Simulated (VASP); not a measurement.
HfTeS: single point with LDA

HfTeS:

```
CELL_PARAMETERS angstrom
3.81538 0.00000 0.00000
-1.90769 3.30422 0.00000
0.00000 0.00000 6.60612
ATOMIC_POSITIONS crystal
Hf 0.33333 0.66667 0.02986
Te 0.00000 0.00000 0.74743
S 0.66667 0.33333 0.22271
```

The cell comes from a database or a generator and needn't be the stable form of this composition.

| Item | Value |
| --- | --- |
| Program | VASP 6.6.1 |
| Task | single point |
| Functional | LDA |
| Potentials or basis | VASP PAW LDA potentials, release 64 (Hf_pv, Te, S) |
| Cutoff | 520 eV |
| k mesh | 5 × 5 × 3 |
| Occupations | fermi-dirac, width 0.05 eV |
| Spin | no spin polarisation |

```
Pressure               : -4.0 GPa
Largest force          : 0.296 eV/Å
Band gap on the k mesh : none (metal or under the smearing width)
```

Forces in eV/Å, atoms in the order of the input:
```
Hf   0.000  0.000  0.239
Te   0.000  0.000  0.057
S    0.000  0.000 -0.296
```

Stress tensor (GPa, compression positive):
```
-4.79  0.00  0.00
 0.00 -4.79  0.00
 0.00  0.00 -2.28
```

Levels at points of the mesh, in eV from the Fermi level:
| k point | band 7 | band 8 | band 9 | band 10 | band 11 | band 12 | band 13 | band 14 | band 15 | band 16 |
| --- | --- | --- | --- | --- | --- | --- | --- | --- | --- | --- |
| (0.00, 0.00, 0.00) | -3.78 | -3.78 | -1.17 | 0.09 | 0.09 | 0.66 | 0.66 | 1.30 | 3.06 | 4.18 |

Run time: 6.9 s on 1 thread of Intel(R) Xeon(R) 6975P-C (Granite Rapids) (shared host), peak memory 0.17 GiB.

Caveat: the k mesh is coarse (spacing up to 0.38 Å⁻¹), so the values aren't converged. Spin-orbit coupling is left out, which matters for the levels of Hf, Te.
